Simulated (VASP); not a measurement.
# LiBC4N4 (P-43m) in VASP: electric field gradients with PBE

Aim: the electric field gradients of LiBC4N4 with PBE.

All numbers are computed with VASP 6.6.1; they aren't measurements. Logs are shortened: lines on timing, memory, paths and dates and some standing lists are left out, and cuts for length are marked.

### Step 1. The structure

Symmetry: P-43m, No. 215, cubic system. The conventional cell has a = 5.481 Å, b = 5.481 Å, c = 5.481 Å, α = 90.00°, β = 90.00°, γ = 90.00°. N (site symmetry 3m) is surrounded by 1 C at 1.16 Å. C (site symmetry 3m) is surrounded by 1 N at 1.16 Å. Around B (site symmetry -43m) lie 4 C at 1.58 Å. Li (site symmetry -43m) is surrounded by 4 N at 2.00 Å.

The cell comes from a database or a generator and needn't be the stable form of this composition.

### Step 2. Electric field gradients, PBE

INCAR reads:

```
SYSTEM = LiBC4N4
  PREC = Accurate
  ENCUT = 520
  EDIFF = 1E-8
  ISMEAR = 0
  SIGMA = 0.01
  LREAL = .FALSE.
  LASPH = .TRUE.
  NELM = 80
  ALGO = Normal
  ISIF = 2
  LWAVE = .FALSE.
  LCHARG = .FALSE.
  GGA = PE
  LEFG = .TRUE.
  NBANDS = 32
```

KPOINTS reads:

```
regular mesh
0
G
  4 4 4
  0 0 0
```

POSCAR reads:

```
LiBC4N4
1.0
    5.4815000000      0.0000000000      0.0000000000
    0.0000000000      5.4815000000      0.0000000000
    0.0000000000      0.0000000000      5.4815000000
N C B Li
4 4 1 1
Direct
    0.7110107100      0.7110107100      0.7110107100
    0.2889892900      0.7110107100      0.2889892900
    0.2889892900      0.2889892900      0.7110107100
    0.7110107100      0.2889892900      0.2889892900
    0.8332239865      0.8332239865      0.8332239865
    0.1667760135      0.8332239865      0.1667760135
    0.1667760135      0.1667760135      0.8332239865
    0.8332239865      0.1667760135      0.1667760135
    0.0000000000      0.0000000000      0.0000000000
    0.5000000000      0.5000000000      0.5000000000
```

Potentials or basis: VASP PAW PBE potentials, release 64 (N, C, B, Li_sv).

The run is started by

```sh
cat potpaw_PBE.64/N/POTCAR potpaw_PBE.64/C/POTCAR potpaw_PBE.64/B/POTCAR potpaw_PBE.64/Li_sv/POTCAR > POTCAR
mpirun -np 1 vasp_std > vasp.out
```

OUTCAR:

```text
SYSTEM = LiBC4N4
   PREC = Accurate
   ENCUT = 520
   EDIFF = 1E-8
   ISMEAR = 0
   LREAL = .FALSE.
   LASPH = .TRUE.
   NELM = 80
   ISIF = 2
   GGA = PE

 ion  position               nearest neighbor table
   1  0.711  0.711  0.711-   5 1.16  10 2.00
   2  0.289  0.711  0.289-   6 1.16  10 2.00
   3  0.289  0.289  0.711-   7 1.16  10 2.00
   4  0.711  0.289  0.289-   8 1.16  10 2.00
   5  0.833  0.833  0.833-   1 1.16   9 1.58
   6  0.167  0.833  0.167-   2 1.16   9 1.58
   7  0.167  0.167  0.833-   3 1.16   9 1.58
   8  0.833  0.167  0.167-   4 1.16   9 1.58
   9  0.000  0.000  0.000-   5 1.58   6 1.58   7 1.58   8 1.58
  10  0.500  0.500  0.500-   1 2.00   2 2.00   3 2.00   4 2.00

  LATTYP: Found a simple cubic cell.
 ALAT       =     5.4815000000

  Lattice vectors:

 A1 = (   5.4815000000,   0.0000000000,   0.0000000000)
 A2 = (   0.0000000000,   5.4815000000,   0.0000000000)
 A3 = (   0.0000000000,   0.0000000000,   5.4815000000)

Analysis of symmetry for initial positions (statically):
=====================================================================
 Subroutine PRICEL returns:
 Original cell was already a primitive cell.

 Routine SETGRP: Setting up the symmetry group for a
 simple cubic supercell.

 Subroutine GETGRP returns: Found 24 space group operations
 (whereof 24 operations were pure point group operations)
 out of a pool of 48 trial point group operations.

The static configuration has the point symmetry T_d .

Analysis of symmetry for dynamics (positions and initial velocities):
=====================================================================
 Subroutine PRICEL returns:
 Original cell was already a primitive cell.

 Routine SETGRP: Setting up the symmetry group for a
 simple cubic supercell.

 Subroutine GETGRP returns: Found 24 space group operations
 (whereof 24 operations were pure point group operations)
 out of a pool of 48 trial point group operations.

The dynamic configuration has the point symmetry T_d .

 Subroutine INISYM returns: Found 24 space group operations
 (whereof 24 operations are pure point group operations),
 and found     1 'primitive' translations

----------------------------------------------------------------------------------------

                                     Primitive cell

  volume of cell :     164.7018

  direct lattice vectors                    reciprocal lattice vectors
     5.481500000  0.000000000  0.000000000     0.182431816  0.000000000  0.000000000
     0.000000000  5.481500000  0.000000000     0.000000000  0.182431816  0.000000000
     0.000000000  0.000000000  5.481500000     0.000000000  0.000000000  0.182431816

  length of vectors
     5.481500000  5.481500000  5.481500000     0.182431816  0.182431816  0.182431816

  position of ions in fractional coordinates (direct lattice)
     0.711010710  0.711010710  0.711010710
     0.288989290  0.711010710  0.288989290
     0.288989290  0.288989290  0.711010710
     0.711010710  0.288989290  0.288989290
     0.833223987  0.833223987  0.833223987
     0.166776013  0.833223987  0.166776013
     0.166776013  0.166776013  0.833223987
     0.833223987  0.166776013  0.166776013
     0.000000000  0.000000000  0.000000000
     0.500000000  0.500000000  0.500000000

  ion indices of the primitive-cell ions
   primitive index   ion index
                 1           1
                 2           2
                 3           3
                 4           4
                 5           5
                 6           6
                 7           7
                 8           8
                 9           9
                10          10

----------------------------------------------------------------------------------------

 KPOINTS: regular mesh

Automatic generation of k-mesh.
[... 65 lines left out ...]
   EFERMI =   0.00;   METHOD = LEGACY
   ISMEAR =     0;   SIGMA  =   0.01  broadening in eV -4-tet -1-fermi 0-gaus
   EFERMI_NEDOS =   21; number of points for ismear=-14 and -15
   IALGO  =     38    algorithm
   IMIX   =      4    mixing-type and parameters
     AMIX     =   0.40;   BMIX     =  1.00
     AMIX_MAG =   1.60;   BMIX_MAG =  1.00
  volume/ion in A,a.u.               =      16.47       111.15
  Fermi-wavevector in a.u.,A,eV,Ry     =   1.038146  1.961812 14.663645  1.077747
  Thomas-Fermi vector in A             =   2.172617
   LORBIT       =      0    0 simple, 1 ext, 2 COOP (PROOUT), +10 PAW based schemes
   GGA     = PE    functional components
   LHFCALC =     F    Hartree Fock is set to
   AEXX    =    0.0000 exact exchange contribution
   IVDW    =     0    specifies the selected vdW correction
   LEPSILON=     F    determine dielectric tensor
   LRPA    =     F    only Hartree local field effects (RPA)
 non-spin polarized calculation
 Gauss-broadening in eV      SIGMA  =   0.01
  energy-cutoff  :      520.00
  volume of cell :      164.70
 maximum number of plane-waves:      4468
 NGX is ok and might be reduce to    42
   NGX = 21   NGY = 21   NGZ = 21

 number of electron      41.9999988 magnetization

 Free energy of the ion-electron system (eV)
  ---------------------------------------------------
  ext. energy  EPLUGINS =         0.00000000
  ---------------------------------------------------
  free energy    TOTEN  =       -79.06163201 eV

  energy without entropy =      -79.06163201  energy(sigma->0) =      -79.06163201

 E-fermi :  -3.9093     XC(G=0):  -7.2920

 val. band max:       -4.0655086674   @ k =   0.5000   0.0000   0.0000
 cond. band min:       2.2689578454   @ k =   0.0000   0.0000   0.0000
 fundamental gap:      6.3344665128
 Fermi energy:        -3.9093480739

 k-point     1 :       0.0000    0.0000    0.0000
  band No.  band energies     occupation
      1     -44.2748      2.00000
      2     -18.8443      2.00000
      3     -18.5878      2.00000
      4     -18.5878      2.00000
      5     -18.5878      2.00000
      6     -12.8944      2.00000
[... 339 lines left out ...]
     31       6.6752      0.00000
     32       6.6752      0.00000

------------------------ aborting loop because EDIFF is reached ----------------------------------------

  FORCE on cell =-STRESS in cart. coord.  units (eV):
  Direction    XX          YY          ZZ          XY          YZ          ZX
  --------------------------------------------------------------------------------------
  -------------------------------------------------------------------------------------
  Total        1.0382213      1.0382213      1.0382213      0.0000000     -0.0000000     -0.0000000
  in kB       10.0995559     10.0995559     10.0995559      0.0000000     -0.0000000     -0.0000000
  external PRESSURE =      10.0995559 kB  Pullay stress =       0.0000000 kB

 VOLUME and BASIS-vectors are now :
 -----------------------------------------------------------------------------
  energy-cutoff  :      520.00
  volume of cell :      164.70
      direct lattice vectors                 reciprocal lattice vectors
     5.481500000  0.000000000  0.000000000     0.182431816  0.000000000  0.000000000
     0.000000000  5.481500000  0.000000000     0.000000000  0.182431816  0.000000000
     0.000000000  0.000000000  5.481500000     0.000000000  0.000000000  0.182431816

 POSITION                                       TOTAL-FORCE (eV/Angst)
 -----------------------------------------------------------------------------------
      3.89741      3.89741      3.89741        -0.041424     -0.041424     -0.041424
      1.58409      3.89741      1.58409         0.041424     -0.041424      0.041424
      1.58409      1.58409      3.89741         0.041424      0.041424     -0.041424
      3.89741      1.58409      1.58409        -0.041424      0.041424      0.041424
      4.56732      4.56732      4.56732         0.057462      0.057462      0.057462
      0.91418      4.56732      0.91418        -0.057462      0.057462     -0.057462
      0.91418      0.91418      4.56732        -0.057462     -0.057462      0.057462
      4.56732      0.91418      0.91418         0.057462     -0.057462     -0.057462
      0.00000      0.00000      0.00000         0.000000      0.000000      0.000000
      2.74075      2.74075      2.74075         0.000000      0.000000      0.000000
 -----------------------------------------------------------------------------------
    total drift:                                0.000000      0.000000      0.000000

  FREE ENERGIE OF THE ION-ELECTRON SYSTEM (eV)
  ---------------------------------------------------
  free  energy   TOTEN  =       -79.0616320059 eV

  energy  without entropy=      -79.0616320059  energy(sigma->0) =      -79.06163201

 Electric field gradients (V/A^2)
---------------------------------------------------------------------
 ion       V_xx      V_yy      V_zz      V_xy      V_xz      V_yz
---------------------------------------------------------------------
   1      -0.000    -0.000    -0.000   -44.937   -44.937   -44.937
   2      -0.000    -0.000    -0.000    44.937   -44.937    44.937
   3      -0.000    -0.000    -0.000   -44.937    44.937    44.937
   4      -0.000    -0.000    -0.000    44.937    44.937   -44.937
   5      -0.000    -0.000     0.000   -28.996   -28.996   -28.996
   6      -0.000    -0.000     0.000    28.996   -28.996    28.996
   7      -0.000    -0.000     0.000   -28.996    28.996    28.996
   8       0.000    -0.000     0.000    28.996    28.996   -28.996
   9      -0.000    -0.000    -0.000    -0.000    -0.000    -0.000
  10      -0.000    -0.000     0.000     0.000     0.000     0.000
---------------------------------------------------------------------

 Electric field gradients after diagonalization (V/A^2)
 (convention: |V_zz| > |V_xx| > |V_yy|)
----------------------------------------------------------------------
 ion       V_xx      V_yy      V_zz     asymmetry (V_yy - V_xx)/ V_zz
----------------------------------------------------------------------
   1      44.937    44.937   -89.873       0.000
   2      44.937    44.937   -89.873       0.000
   3      44.937    44.937   -89.873       0.000
   4      44.937    44.937   -89.873       0.000
   5      28.996    28.996   -57.992       0.000
   6      28.996    28.996   -57.992       0.000
   7      28.996    28.996   -57.992       0.000
   8      28.996    28.996   -57.992       0.000
   9      -0.000    -0.000    -0.000      -0.207
  10      -0.000     0.000     0.000       0.051
----------------------------------------------------------------------

           NMR quadrupolar parameters

 Cq : quadrupolar parameter    Cq=e*Q*V_zz/h
 eta: asymmetry parameters     (V_yy - V_xx)/ V_zz
 Q  : nuclear electric quadrupole moment in mb (millibarn)
----------------------------------------------------------------------
 ion       Cq(MHz)       eta       Q (mb)
----------------------------------------------------------------------
   1      -0.217       0.000       1.000
   2      -0.217       0.000       1.000
   3      -0.217       0.000       1.000
   4      -0.217       0.000       1.000
   5      -0.140       0.000       1.000
   6      -0.140       0.000       1.000
   7      -0.140       0.000       1.000
   8      -0.140       0.000       1.000
   9      -0.000      -0.207       1.000
  10       0.000       0.051       1.000
----------------------------------------------------------------------
```

Wall time 44 s (1 thread of Intel Xeon 6975P-C (Granite Rapids), shared host); peak memory 0.27 GiB.

What came out:

| Property | Result |
| --- | --- |
| Free energy | -79.0616 eV |
| Largest force | 0.100 eV/Å |
| Band gap on the k mesh | 6.33 eV, indirect (least direct gap 6.48 eV) |

Forces in eV/Å, atoms in the order of the input:
```
N   -0.041 -0.041 -0.041
N    0.041 -0.041  0.041
N    0.041  0.041 -0.041
N   -0.041  0.041  0.041
C    0.057  0.057  0.057
C   -0.057  0.057 -0.057
C   -0.057 -0.057  0.057
C    0.057 -0.057 -0.057
B    0.000  0.000  0.000
Li   0.000  0.000  0.000
```

Electric field gradients, principal values (V/Å²):
```csv
atom,Vxx,Vyy,Vzz
1 N,44.937,44.937,-89.873
2 N,44.937,44.937,-89.873
3 N,44.937,44.937,-89.873
4 N,44.937,44.937,-89.873
5 C,28.996,28.996,-57.992
6 C,28.996,28.996,-57.992
7 C,28.996,28.996,-57.992
8 C,28.996,28.996,-57.992
9 B,0.000,0.000,0.000
10 Li,0.000,0.000,0.000
```

Caveat: the cutoff is under 1.25 times the usual one of these potentials, so pressure, stress and relaxed cells hold a basis-set (Pulay) error; the standard files for N, O and F lose accuracy on very short bonds. A k mesh can miss the band edges.
